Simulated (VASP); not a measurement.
# ReW3 (Cmmm) in VASP: notebook

Runs on ReW3. Level: PBEsol. Tasks: single point.

Program: VASP 6.6.1. These are calculated values, not measurements. Logs are shortened: lines on timing, memory, paths and dates and some standing lists are left out, and cuts for length are marked.

## Step 1: The cell of the first run

The structure is orthorhombic, space group Cmmm (No. 65). Conventional cell: a = 3.134 Å, b = 4.438 Å, c = 8.870 Å, α = 90.00°, β = 90.00°, γ = 90.00°. Within 3.6 Å of Re (site symmetry mmm) lie 8 W at 2.70 to 3.12 Å and 6 Re at 2.72 to 3.13 Å. Within 3.6 Å of W (site symmetry mm2) lie 4 Re at 2.70 to 3.12 Å and 10 W at 2.72 to 3.15 Å. W (site symmetry mmm) has 14 W at 2.72 to 3.15 Å within 3.6 Å.

## Step 2: Single point, PBEsol

File INCAR:

```
PREC     = Accurate       # precision mode
ENCUT    = 520            # plane-wave cutoff, eV
EDIFF    = 1E-6           # SCF threshold, eV
ISMEAR   = 0              # smearing method
SIGMA    = 0.15           # smearing width, eV
LREAL    = F              # projectors in reciprocal space
LASPH    = T              # aspherical terms in the spheres
NELM     = 100            # most SCF steps
ALGO     = Fast           # electronic algorithm
ISIF     = 2              # what is computed and relaxed
LWAVE    = F              # write WAVECAR
LCHARG   = F              # write CHGCAR
GGA      = PS             # functional
NBANDS   = 32             # bands
```

File KPOINTS:

```
regular mesh
0
Gamma
  14 14 4
```

File POSCAR:

```
ReW3
1.0
    1.5671911116     -2.2189942777      0.0000000000
    1.5671911116      2.2189942777      0.0000000000
    0.0000000000      0.0000000000      8.8695449950
Re W
1 3
Direct
    0.0000000000      0.0000000000      0.0000000000
    0.5000000000      0.5000000000      0.7521723771
    0.0000000000      0.0000000000      0.5000000000
    0.5000000000      0.5000000000      0.2478276229
```

Potentials or basis: VASP PAW PBE potentials, release 64 (Re, W_sv).

Command:

```console
cat potpaw_PBE.64/Re/POTCAR potpaw_PBE.64/W_sv/POTCAR > POTCAR
mpirun -np 1 vasp_std > vasp.out
```

OUTCAR:

```text
PREC = Accurate
   ENCUT = 520
   EDIFF = 1E-6
   ISMEAR = 0
   LREAL = F
   LASPH = T
   NELM = 100
   ISIF = 2
   GGA = PS

 ion  position               nearest neighbor table
   1  0.000  0.000  0.000-   2 2.70   4 2.70   2 2.70   4 2.70   2 3.12   4 3.12   2 3.12   4 3.12

   2  0.500  0.500  0.752-   1 2.70   1 2.70   3 2.73   3 2.73   1 3.12   1 3.12   3 3.15   3 3.15

   3  0.000  0.000  0.500-   2 2.73   4 2.73   2 2.73   4 2.73   2 3.15   4 3.15   2 3.15   4 3.15

   4  0.500  0.500  0.248-   1 2.70   1 2.70   3 2.73   3 2.73   1 3.12   1 3.12   3 3.15   3 3.15

  LATTYP: Found a base centered orthorhombic cell.
 ALAT       =     3.1343822232
 B/A-ratio  =     1.4159053489
 C/A-ratio  =     2.8297585819

  Lattice vectors:

 A1 = (   1.5671911116,  -2.2189942777,   0.0000000000)
 A2 = (   1.5671911116,   2.2189942777,   0.0000000000)
 A3 = (   0.0000000000,   0.0000000000,   8.8695449950)

Analysis of symmetry for initial positions (statically):
=====================================================================
 Subroutine PRICEL returns:
 Original cell was already a primitive cell.

 Routine SETGRP: Setting up the symmetry group for a
 base centered orthorhombic supercell.

 Subroutine GETGRP returns: Found  8 space group operations
 (whereof  8 operations were pure point group operations)
 out of a pool of  8 trial point group operations.

The static configuration has the point symmetry D_2h.

Analysis of symmetry for dynamics (positions and initial velocities):
=====================================================================
 Subroutine PRICEL returns:
 Original cell was already a primitive cell.

 Routine SETGRP: Setting up the symmetry group for a
 base centered orthorhombic supercell.

 Subroutine GETGRP returns: Found  8 space group operations
 (whereof  8 operations were pure point group operations)
 out of a pool of  8 trial point group operations.

The dynamic configuration has the point symmetry D_2h.

 Subroutine INISYM returns: Found  8 space group operations
 (whereof  8 operations are pure point group operations),
 and found     1 'primitive' translations

----------------------------------------------------------------------------------------

                                     Primitive cell

  volume of cell :      61.6892

  direct lattice vectors                    reciprocal lattice vectors
     1.567191112 -2.218994278  0.000000000     0.319042136 -0.225327305  0.000000000
     1.567191112  2.218994278  0.000000000     0.319042136  0.225327305  0.000000000
     0.000000000  0.000000000  8.869544995     0.000000000  0.000000000  0.112745355

  length of vectors
     2.716619882  2.716619882  8.869544995     0.390589655  0.390589655  0.112745355

  position of ions in fractional coordinates (direct lattice)
     0.000000000  0.000000000  0.000000000
     0.500000000  0.500000000  0.752172377
     0.000000000  0.000000000  0.500000000
     0.500000000  0.500000000  0.247827623

  ion indices of the primitive-cell ions
   primitive index   ion index
                 1           1
                 2           2
                 3           3
                 4           4

----------------------------------------------------------------------------------------

 KPOINTS: regular mesh

Automatic generation of k-mesh.
 Grid dimensions read from file:
 generate k-points for:   14   14    4

 Generating k-lattice:

  Cartesian coordinates                     Fractional coordinates (reciprocal lattice)
     0.022788724 -0.016094807  0.000000000     0.071428571  0.000000000  0.000000000
     0.022788724  0.016094807  0.000000000     0.000000000  0.071428571  0.000000000
     0.000000000  0.000000000  0.028186339     0.000000000  0.000000000  0.250000000

  Length of vectors
     0.027899261  0.027899261  0.028186339

  Shift w.r.t. Gamma in fractional coordinates (k-lattice)
     0.000000000  0.000000000  0.000000000

 Subroutine IBZKPT returns following result:
 ===========================================

 Found    171 irreducible k-points:

 Following reciprocal coordinates:
            Coordinates               Weight
  0.000000  0.000000  0.000000      1.000000
  0.071429  0.000000  0.000000      4.000000
  0.142857  0.000000  0.000000      4.000000
  0.214286  0.000000  0.000000      4.000000
  0.285714 -0.000000  0.000000      4.000000
  0.357143  0.000000  0.000000      4.000000
[... 16 lines left out ...]
  0.214286  0.142857  0.000000      4.000000
  0.285714  0.142857  0.000000      4.000000
 [... further k-points ...]
   k-points           NKPTS =    171   k-points in BZ     NKDIM =    171   number of bands    NBANDS=     32
   number of dos      NEDOS =    301   number of ions     NIONS =      4
   total plane-waves  NPLWV =  28000
   dimension x,y,z NGX =    20 NGY =   20 NGZ =   70
   dimension x,y,z NGXF=    40 NGYF=   40 NGZF=  140
   ions per type =               1   3
[... 46 lines left out ...]
  energy-cutoff  :      520.00
  volume of cell :       61.69
 maximum number of plane-waves:      1682
   NGX = 11   NGY = 11   NGZ = 33

 number of electron      49.0000005 magnetization

 Free energy of the ion-electron system (eV)
  ---------------------------------------------------
  ext. energy  EPLUGINS =         0.00000000
  ---------------------------------------------------
  free energy    TOTEN  =       -54.50303097 eV

  energy without entropy =      -54.47042236  energy(sigma->0) =      -54.48672667

 E-fermi :  10.8462     XC(G=0): -13.8305

 val. band max:       10.8387504804   @ k =  -0.4286   0.1429   0.5000
 cond. band min:      10.8515945370   @ k =  -0.3571   0.2857   0.0000
 fundamental gap:      0.0128440566
 Fermi energy:        10.8462312429

 k-point     1 :       0.0000    0.0000    0.0000
  band No.  band energies     occupation
      1     -63.3997      2.00000
      2     -63.3829      2.00000
      3     -63.2284      2.00000
      4     -28.0965      2.00000
      5     -27.7200      2.00000
      6     -27.2849      2.00000
[... 24 lines left out ...]
     31      12.7677      0.00000
     32      12.9216      0.00000

 k-point     2 :       0.0714    0.0000    0.0000
  band No.  band energies     occupation
      1     -63.3952      2.00000
      2     -63.3792      2.00000
      3     -63.2254      2.00000
      4     -28.0824      2.00000
      5     -27.7228      2.00000
      6     -27.3046      2.00000
[... 24 lines left out ...]
     31      12.6507      0.00000
     32      12.8847      0.00000

 k-point     3 :       0.1429    0.0000    0.0000
  band No.  band energies     occupation
      1     -63.3826      2.00000
      2     -63.3688      2.00000
      3     -63.2169      2.00000
      4     -28.0433      2.00000
      5     -27.7375      2.00000
      6     -27.3793      2.00000
[... 24 lines left out ...]
     31      12.8887      0.00000
     32      13.1430      0.00000

 k-point     4 :       0.2143    0.0000    0.0000
  band No.  band energies     occupation
      1     -63.3644      2.00000
      2     -63.3537      2.00000
      3     -63.2047      2.00000
      4     -27.9922      2.00000
      5     -27.7847      2.00000
      6     -27.5407      2.00000
[... 24 lines left out ...]
     31      13.2783      0.00000
     32      13.6332      0.00000

 k-point     5 :       0.2857   -0.0000    0.0000
  band No.  band energies     occupation
      1     -63.3438      2.00000
      2     -63.3370      2.00000
      3     -63.1913      2.00000
      4     -27.9775      2.00000
      5     -27.8871      2.00000
      6     -27.7273      2.00000
[... 584 lines left out ...]
     31      12.4182      0.00000
     32      12.5728      0.00000

 k-point    22 :       0.1429    0.1429    0.0000
  band No.  band energies     occupation
      1     -63.3604      2.00000
      2     -63.3524      2.00000
      3     -63.2057      2.00000
      4     -27.9621      2.00000
      5     -27.8019      2.00000
      6     -27.5162      2.00000
[... 24 lines left out ...]
     31      13.6577      0.00000
     32      13.8161      0.00000

 k-point    23 :       0.2143    0.1429    0.0000
  band No.  band energies     occupation
      1     -63.3418      2.00000
      2     -63.3373      2.00000
      3     -63.1938      2.00000
      4     -27.9234      2.00000
      5     -27.8503      2.00000
      6     -27.6023      2.00000
[... 24 lines left out ...]
     31      13.8059      0.00000
     32      13.8423      0.00000

 k-point    24 :       0.2857    0.1429    0.0000
  band No.  band energies     occupation
      1     -63.3230      2.00000
      2     -63.3213      2.00000
      3     -63.1804      2.00000
      4     -27.9599      2.00000
      5     -27.9256      2.00000
      6     -27.7673      2.00000
[... 24 lines left out ...]
     31      13.8250      0.00000
     32      13.9944      0.00000

 [... further k-points ...]

------------------------ aborting loop because EDIFF is reached ----------------------------------------

  FORCE on cell =-STRESS in cart. coord.  units (eV):
  Direction    XX          YY          ZZ          XY          YZ          ZX
  --------------------------------------------------------------------------------------
  -------------------------------------------------------------------------------------
  Total        0.1008818      0.5662034      0.1398514     -0.0000000      0.0000000      0.0000000
  in kB        2.6200759     14.7052897      3.6321845     -0.0000000      0.0000000      0.0000000
  external PRESSURE =       6.9858500 kB  Pullay stress =       0.0000000 kB

 VOLUME and BASIS-vectors are now :
 -----------------------------------------------------------------------------
  energy-cutoff  :      520.00
  volume of cell :       61.69
      direct lattice vectors                 reciprocal lattice vectors
     1.567191112 -2.218994278  0.000000000     0.319042136 -0.225327305  0.000000000
     1.567191112  2.218994278  0.000000000     0.319042136  0.225327305  0.000000000
     0.000000000  0.000000000  8.869544995     0.000000000  0.000000000  0.112745355

 POSITION                                       TOTAL-FORCE (eV/Angst)
 -----------------------------------------------------------------------------------
      0.00000      0.00000      0.00000         0.000000      0.000000     -0.000000
      1.56719      0.00000      6.67143        -0.000000      0.000000      0.050344
      0.00000      0.00000      4.43477         0.000000      0.000000     -0.000000
      1.56719      0.00000      2.19812         0.000000      0.000000     -0.050344
 -----------------------------------------------------------------------------------
    total drift:                                0.000000      0.000000      0.000000

  FREE ENERGIE OF THE ION-ELECTRON SYSTEM (eV)
  ---------------------------------------------------
  free  energy   TOTEN  =       -54.5030309710 eV

  energy  without entropy=      -54.4704223635  energy(sigma->0) =      -54.48672667
```

Run time: 9.4 min. Hardware: 1 thread of Intel Xeon Platinum 8375C at 2.90GHz (Ice Lake), shared host; peak memory 0.38 GiB.

Results:

```yaml
Free_energy: -54.5030 eV
Pressure: 0.7 GPa
Largest_force: 0.050 eV/Å
Band_gap_on_the_k_mesh: zero (an odd number of electrons rules out a gap without spin polarisation)
```

Forces in eV/Å, atoms in the order of the input:
```
Re   0.000  0.000  0.000
W    0.000  0.000  0.050
W    0.000  0.000  0.000
W    0.000  0.000 -0.050
```

Stress tensor (GPa, compression positive):
```
0.26 0.00 0.00
0.00 1.47 0.00
0.00 0.00 0.36
```

Caveat: the PAW data sets were made with another functional, which shifts forces and pressure a little; spin-orbit coupling is left out, which moves the levels of the heavy elements.

## Step 3: Single point, PBEsol (strained)

File INCAR:

```
SYSTEM = ReW3
PREC     = Accurate       ! precision mode
ENCUT    = 520            ! plane-wave cutoff, eV
EDIFF    = 1E-6           ! SCF threshold, eV
ISMEAR   = 0              ! smearing method
SIGMA    = 0.1            ! smearing width, eV
LREAL    = .FALSE.        ! projectors in reciprocal space
LASPH    = .TRUE.         ! aspherical terms in the spheres
NELM     = 80             ! most SCF steps
ALGO     = Fast           ! electronic algorithm
ISIF     = 2              ! what is computed and relaxed
LWAVE    = .FALSE.        ! write WAVECAR
LCHARG   = .TRUE.         ! write CHGCAR
GGA      = PS             ! functional
LELF     = .TRUE.         ! ELF
LVHAR    = .TRUE.       
NBANDS   = 32             ! bands
```

File KPOINTS:

```
regular mesh
0
G
  16 16 6
  0 0 0
```

File POSCAR:

```
ReW3
1.0
    1.5239393179     -2.1148700375      0.0000000000
    1.5239393179      2.1148700375      0.0000000000
    0.0000000000      0.0000000000      8.7865300187
Re W
1 3
Direct
    0.0000000000      0.0000000000      0.0000000000
    0.5000000000      0.5000000000      0.7601694220
    0.0000000000      0.0000000000      0.5000000000
    0.5000000000      0.5000000000      0.2398305780
```

Potentials or basis: VASP PAW PBE potentials, release 64 (Re, W_sv).

Command:

```console
cat potpaw_PBE.64/Re/POTCAR potpaw_PBE.64/W_sv/POTCAR > POTCAR
mpirun -np 1 vasp_std > vasp.out
```

Wall time 16 min (1 thread of Intel Xeon Platinum 8488C (Sapphire Rapids), shared host); peak memory 0.52 GiB.

It converged, with:

| Item | Value |
| --- | --- |
| Free energy | -53.7863 eV |
| Pressure | 37.6 GPa |
| Largest force | 1.754 eV/Å |
| Band gap on the k mesh | zero (an odd number of electrons rules out a gap without spin polarisation) |

Forces on the atoms (eV/Å):
```
Re   0.000  0.000  0.000
W    0.000  0.000 -1.754
W    0.000  0.000  0.000
W    0.000  0.000  1.754
```

Stress tensor (GPa, compression positive):
```
37.66  0.00  0.00
 0.00 44.67  0.00
 0.00  0.00 30.36
```

Levels at points of the mesh, in eV from the Fermi level:
| k point | band 20 | band 21 | band 22 | band 23 | band 24 | band 25 | band 26 | band 27 | band 28 | band 29 |
| --- | --- | --- | --- | --- | --- | --- | --- | --- | --- | --- |
| (0.00, 0.00, 0.00) | -2.81 | -2.55 | -2.18 | -2.02 | -1.93 | 0.50 | 0.72 | 1.01 | 1.42 | 1.75 |
| (0.50, 0.00, 0.00) | -4.13 | -2.72 | -2.72 | 0.70 | 0.77 | 0.93 | 1.24 | 2.11 | 2.46 | 2.68 |
| (0.50, 0.50, 0.00) | -4.48 | -1.32 | -1.09 | -0.51 | 0.00 | 1.14 | 1.71 | 2.64 | 4.56 | 4.94 |
| (0.00, 0.00, 0.50) | -2.50 | -2.32 | -2.19 | -1.69 | -1.58 | -1.00 | 0.00 | 0.73 | 1.01 | 2.04 |
| (0.50, 0.00, 0.50) | -4.05 | -1.41 | -1.13 | -0.94 | -0.85 | 0.96 | 1.18 | 2.27 | 2.42 | 2.98 |
| (0.50, 0.50, 0.50) | -2.98 | -1.85 | -1.49 | 0.28 | 0.40 | 2.04 | 2.28 | 2.30 | 2.70 | 4.56 |

Caveat: the cell differs from its parent crystal (strained); the stress differs along the axes, from 30 to 45 GPa; the PAW data sets were made with another functional, which shifts forces and pressure a little; spin-orbit coupling is left out, which moves the levels of the heavy elements.

## Step 4: Single point, PBEsol (strained)

File INCAR:

```
ALGO     = Fast           # electronic algorithm
EDIFF    = 1E-7           # SCF threshold, eV
ENCUT    = 520            # plane-wave cutoff, eV
GGA      = PS             # functional
ISIF     = 2              # what is computed and relaxed
ISMEAR   = 0              # smearing method
LASPH    = T              # aspherical terms in the spheres
LCHARG   = F              # write CHGCAR
LREAL    = F              # projectors in reciprocal space
LWAVE    = F              # write WAVECAR
NBANDS   = 32             # bands
NELM     = 100            # most SCF steps
PREC     = Accurate       # precision mode
SIGMA    = 0.1            # smearing width, eV
```

File KPOINTS:

```
k-points
0
Gamma
  16 16 6
```

File POSCAR:

```
ReW3
1.0
    1.5509520726     -2.2357832658      0.0000000000
    1.5509520726      2.2357832658      0.0000000000
    0.0000000000      0.0000000000      8.7919178285
Re W
1 3
Direct
    0.0000000000      0.0000000000      0.0000000000
    0.5000000000      0.5000000000      0.7113474085
    0.0000000000      0.0000000000      0.5000000000
    0.5000000000      0.5000000000      0.2886525915
```

Command:

```console
cat potpaw_PBE.64/Re/POTCAR potpaw_PBE.64/W_sv/POTCAR > POTCAR
mpirun -np 1 vasp_std > vasp.out
```

Run time: 22 min. Hardware: 1 thread of Intel Xeon Platinum 8488C (Sapphire Rapids), shared host; peak memory 0.55 GiB.

The run converged. Its results:

```
Free energy            : -51.7381 eV
Pressure               : 24.7 GPa
Largest force          : 8.016 eV/Å
Band gap on the k mesh : zero (an odd number of electrons rules out a gap without spin polarisation)
```

Forces on the atoms (eV/Å):
```
Re   0.000  0.000  0.000
W    0.000  0.000  8.016
W    0.000  0.000  0.000
W    0.000  0.000 -8.016
```

Stress tensor (GPa, compression positive):
```
23.86  0.00  0.00
 0.00 13.58  0.00
 0.00  0.00 36.77
```

Levels at points of the mesh, in eV from the Fermi level:
| k point | band 20 | band 21 | band 22 | band 23 | band 24 | band 25 | band 26 | band 27 | band 28 | band 29 |
| --- | --- | --- | --- | --- | --- | --- | --- | --- | --- | --- |
| (0.00, 0.00, 0.00) | -2.81 | -2.61 | -2.41 | -1.22 | -0.81 | 0.40 | 0.75 | 1.01 | 1.50 | 1.79 |
| (0.50, 0.00, 0.00) | -3.20 | -2.54 | -2.41 | 0.65 | 0.80 | 0.88 | 1.61 | 1.87 | 1.93 | 2.09 |
| (0.50, 0.50, 0.00) | -4.04 | -1.10 | -0.69 | -0.63 | 0.25 | 0.59 | 2.21 | 3.40 | 3.97 | 4.54 |
| (0.00, 0.00, 0.50) | -2.57 | -2.49 | -2.40 | -0.97 | -0.88 | -0.10 | 0.27 | 0.75 | 1.49 | 1.80 |
| (0.50, 0.00, 0.50) | -3.60 | -1.25 | -1.14 | -0.64 | -0.55 | 0.93 | 1.71 | 1.76 | 1.77 | 2.33 |
| (0.50, 0.50, 0.50) | -2.34 | -2.21 | -0.99 | -0.71 | 0.96 | 2.35 | 2.65 | 3.17 | 3.65 | 3.98 |

Caveat: the cell differs from its parent crystal (strained); the stress differs along the axes, from 14 to 37 GPa; the PAW data sets were made with another functional, which shifts forces and pressure a little; spin-orbit coupling is left out, which moves the levels of the heavy elements.

## Step 5: Overview

```csv
cell,k mesh,smearing,further INCAR settings,gap on the mesh (eV),pressure (GPa),largest force (eV/Å)
"a = 2.717, b = 2.717, c = 8.870 Å, angles 90.0, 90.0, 109.5°, 4 atoms, atomic positions A",14 × 14 × 4,gaussian 0.15 eV,ALGO = Fast; EDIFF = 1e-06; NBANDS = 32,none,0.7,0.05
"a = 2.607, b = 2.607, c = 8.787 Å, angles 90.0, 90.0, 108.4°, 4 atoms, atomic positions B",16 × 16 × 6,gaussian 0.1 eV,ALGO = Fast; EDIFF = 1e-06; NBANDS = 32,none,37.6,1.75
"a = 2.721, b = 2.721, c = 8.792 Å, angles 90.0, 90.0, 110.5°, 4 atoms, atomic positions C",16 × 16 × 6,gaussian 0.1 eV,ALGO = Fast; EDIFF = 1e-07; NBANDS = 32,none,24.7,8.02
```

Alike in all rows: task single point; level PBEsol; potentials or basis VASP PAW PBE potentials, release 64 (Re, W_sv); no spin polarisation; cutoff (eV) 520.

Caveats: the PAW data sets were made with another functional, which shifts forces and pressure a little; spin-orbit coupling is left out, which moves the levels of the heavy elements; the stress differs along the axes, from 30 to 45 GPa (at least some runs); the stress differs along the axes, from 14 to 37 GPa (at least some runs).

Absolute energies hang on the potentials; compare differences alone.
